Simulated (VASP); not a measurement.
# Cs2AgSbBr6 (Fm-3m) in VASP: notebook, part 2 of 2

VASP 6.6.1.

## Step 3: Relaxation of cell and atoms, PBEsol

This run uses another cell than the first one, of 34.04 Å³/atom, 0.924 times its volume.

File INCAR:

```
PREC = Accurate ; ENCUT = 600
EDIFF = 1E-7 ; ISMEAR = 0
SIGMA = 0.03 ; LREAL = False
LASPH = True ; NELM = 80
ALGO = Normal ; ISIF = 3
LWAVE = False ; LCHARG = False
GGA = PS ; IBRION = 2
NSW = 90 ; EDIFFG = -0.005
KPAR = 4
```

File KPOINTS:

```
Automatic mesh
0
Gamma
  4 4 4
```

File POSCAR:

```
Cs2AgSbBr6                              
1.0
    0.0000000000      5.5420495213      5.5420495213
    5.5420495213     -0.0000000000      5.5420495213
    5.5420495213      5.5420495213      0.0000000000
  Cs              Ag              Sb              Br            
     2     1     1     6
Direct
     0.7500000000000000    0.7500000000000000    0.7500000000000000
     0.2500000000000000    0.2500000000000000    0.2500000000000000
     0.5000000000000000    0.5000000000000000    0.5000000000000000
     0.0000000000000000    0.0000000000000000    0.0000000000000000
     0.7485775374942796    0.2514224625057203    0.2514224625057203
     0.2514224625057203    0.2514224625057203    0.7485775374942796
     0.2514224625057203    0.7485775374942796    0.7485775374942796
     0.2514224625057203    0.7485775374942796    0.2514224625057203
     0.7485775374942796    0.2514224625057203    0.7485775374942796
     0.7485775374942796    0.7485775374942796    0.2514224625057203
```

Potentials or basis: VASP PAW PBE potentials, release 64 (Cs_sv, Ag, Sb, Br).

Command:

```console
$ cat potpaw_PBE.64/Cs_sv/POTCAR potpaw_PBE.64/Ag/POTCAR potpaw_PBE.64/Sb/POTCAR potpaw_PBE.64/Br/POTCAR > POTCAR
$ mpirun -np 4 vasp_std > vasp.out
```

OUTCAR:

```text
PREC = Accurate
   ENCUT = 600
   EDIFF = 1E-7
   ISMEAR = 0
   LREAL = False
   LASPH = True
   NELM = 80
   ISIF = 3
   GGA = PS
   IBRION = 2
   NSW = 90
   EDIFFG = -0.005

 ion  position               nearest neighbor table
   1  0.750  0.750  0.750-
   2  0.250  0.250  0.250-
   3  0.500  0.500  0.500-   5 2.76   6 2.76   7 2.76   8 2.76   9 2.76  10 2.76
   4  0.000  0.000  0.000-   5 2.79   6 2.79   7 2.79   8 2.79   9 2.79  10 2.79
   5  0.749  0.251  0.251-   3 2.76   4 2.79
   6  0.251  0.251  0.749-   3 2.76   4 2.79
   7  0.251  0.749  0.749-   3 2.76   4 2.79
   8  0.251  0.749  0.251-   3 2.76   4 2.79
   9  0.749  0.251  0.749-   3 2.76   4 2.79
  10  0.749  0.749  0.251-   3 2.76   4 2.79

  LATTYP: Found a face centered cubic cell.
 ALAT       =    11.0840990426

  Lattice vectors:

 A1 = (   0.0000000000,   5.5420495213,   5.5420495213)
 A2 = (   5.5420495213,   0.0000000000,   5.5420495213)
[... 185 lines left out ...]
 k-point     1 :       0.0000    0.0000    0.0000
  band No.  band energies     occupation
      1     -19.2041      2.00000
      2     -19.1956      2.00000
      3     -13.3645      2.00000
      4     -12.8015      2.00000
      5     -12.8015      2.00000
      6     -12.8015      2.00000
[... 373 lines left out ...]
     44       7.2614      0.00000
     45       7.3786      0.00000

------------------------ aborting loop because EDIFF is reached ----------------------------------------

  FORCE on cell =-STRESS in cart. coord.  units (eV):
  Direction    XX          YY          ZZ          XY          YZ          ZX
  --------------------------------------------------------------------------------------
  -------------------------------------------------------------------------------------
  Total       -0.0308336     -0.0308336     -0.0308336     -0.0000000      0.0000000      0.0000000
  in kB       -0.1451087     -0.1451087     -0.1451087     -0.0000000      0.0000000      0.0000000
  external PRESSURE =      -0.1451087 kB  Pullay stress =       0.0000000 kB

 VOLUME and BASIS-vectors are now :
 -----------------------------------------------------------------------------
  energy-cutoff  :      600.00
  volume of cell :      340.44
      direct lattice vectors                 reciprocal lattice vectors
     0.000000000  5.542049521  5.542049521    -0.090219331  0.090219331  0.090219331
     5.542049521  0.000000000  5.542049521     0.090219331 -0.090219331  0.090219331
     5.542049521  5.542049521  0.000000000     0.090219331  0.090219331 -0.090219331

 POSITION                                       TOTAL-FORCE (eV/Angst)
 -----------------------------------------------------------------------------------
      8.31307      8.31307      8.31307        -0.000000      0.000000     -0.000000
      2.77102      2.77102      2.77102        -0.000000      0.000000     -0.000000
      5.54205      5.54205      5.54205        -0.000000      0.000000     -0.000000
      0.00000      0.00000      0.00000        -0.000000      0.000000     -0.000000
      2.78679      5.54205      5.54205        -0.001437      0.000000     -0.000000
      5.54205      5.54205      2.78679        -0.000000      0.000000     -0.001437
      8.29731      5.54205      5.54205         0.001437      0.000000     -0.000000
      5.54205      2.78679      5.54205        -0.000000     -0.001437     -0.000000
      5.54205      8.29731      5.54205        -0.000000      0.001437     -0.000000
      5.54205      5.54205      8.29731        -0.000000      0.000000      0.001437
 -----------------------------------------------------------------------------------
    total drift:                                0.000000      0.000000      0.000000

  FREE ENERGIE OF THE ION-ELECTRON SYSTEM (eV)
  ---------------------------------------------------
  free  energy   TOTEN  =       -31.6679921341 eV

  energy  without entropy=      -31.6679921341  energy(sigma->0) =      -31.66799213

 reached required accuracy - stopping structural energy minimisation
```

OSZICAR:

```text
N       E                     dE             d eps       ncg     rms          rms(c)
DAV:   1     0.593133782009E+03    0.59313E+03   -0.33983E+04   720   0.160E+03
DAV:   2     0.263553201341E+02   -0.56678E+03   -0.55677E+03   949   0.260E+02
DAV:   3    -0.317607373654E+02   -0.58116E+02   -0.57907E+02   841   0.949E+01
DAV:   4    -0.328072471171E+02   -0.10465E+01   -0.10441E+01   851   0.142E+01
DAV:   5    -0.328236093357E+02   -0.16362E-01   -0.16355E-01   862   0.177E+00    0.982E+00
DAV:   6    -0.317183475095E+02    0.11053E+01   -0.24484E+00   830   0.999E+00    0.641E+00
DAV:   7    -0.316706172738E+02    0.47730E-01   -0.11304E+00   823   0.374E+00    0.255E+00
DAV:   8    -0.316659353032E+02    0.46820E-02   -0.73820E-02   808   0.107E+00    0.871E-01
DAV:   9    -0.316673660657E+02   -0.14308E-02   -0.83843E-03   785   0.381E-01    0.207E-01
DAV:  10    -0.316678061394E+02   -0.44007E-03   -0.76040E-04   856   0.146E-01    0.828E-02
DAV:  11    -0.316679723872E+02   -0.16625E-03   -0.23386E-04   796   0.691E-02    0.257E-02
DAV:  12    -0.316679892790E+02   -0.16892E-04   -0.17789E-05   832   0.208E-02    0.834E-03
DAV:  13    -0.316679912755E+02   -0.19965E-05   -0.40214E-06   849   0.861E-03    0.295E-03
DAV:  14    -0.316679920990E+02   -0.82356E-06   -0.14482E-06   800   0.534E-03    0.188E-03
DAV:  15    -0.316679921341E+02   -0.35089E-07   -0.38196E-08   465   0.131E-03
   1 F= -.31667992E+02 E0= -.31667992E+02  d E =-.316680E+02
```

Run time: 44 s. Hardware: 4 MPI ranks of Intel Xeon 6975P-C (Granite Rapids), shared host; peak memory 0.62 GiB.

What came out:

```yaml
Free_energy: -31.6680 eV
Pressure_after_relaxing: 0.0 GPa
Band_gap_on_the_k_mesh: 0.63 eV, indirect (least direct gap 1.93 eV)
```

Final structure:
```xyz
10
Lattice="0.0000 5.5420 5.5420 5.5420 0.0000 5.5420 5.5420 5.5420 0.0000" Properties=species:S:1:pos:R:3 pbc="T T T"
Cs    8.3131    8.3131    8.3131
Cs    2.7710    2.7710    2.7710
Ag    5.5420    5.5420    5.5420
Sb    0.0000    0.0000    0.0000
Br    2.7868    5.5421    5.5421
Br    5.5421    5.5421    2.7868
Br    8.2973    5.5421    5.5421
Br    5.5421    2.7868    5.5421
Br    5.5421    8.2973    5.5421
Br    5.5421    5.5421    8.2973
```

Caveat: the relaxation stopped at its first step, so nothing moved; the PAW data sets were made with another functional, which shifts forces and pressure a little; spin-orbit coupling is left out, which moves the levels of the heavy elements. A k mesh can miss the band edges.
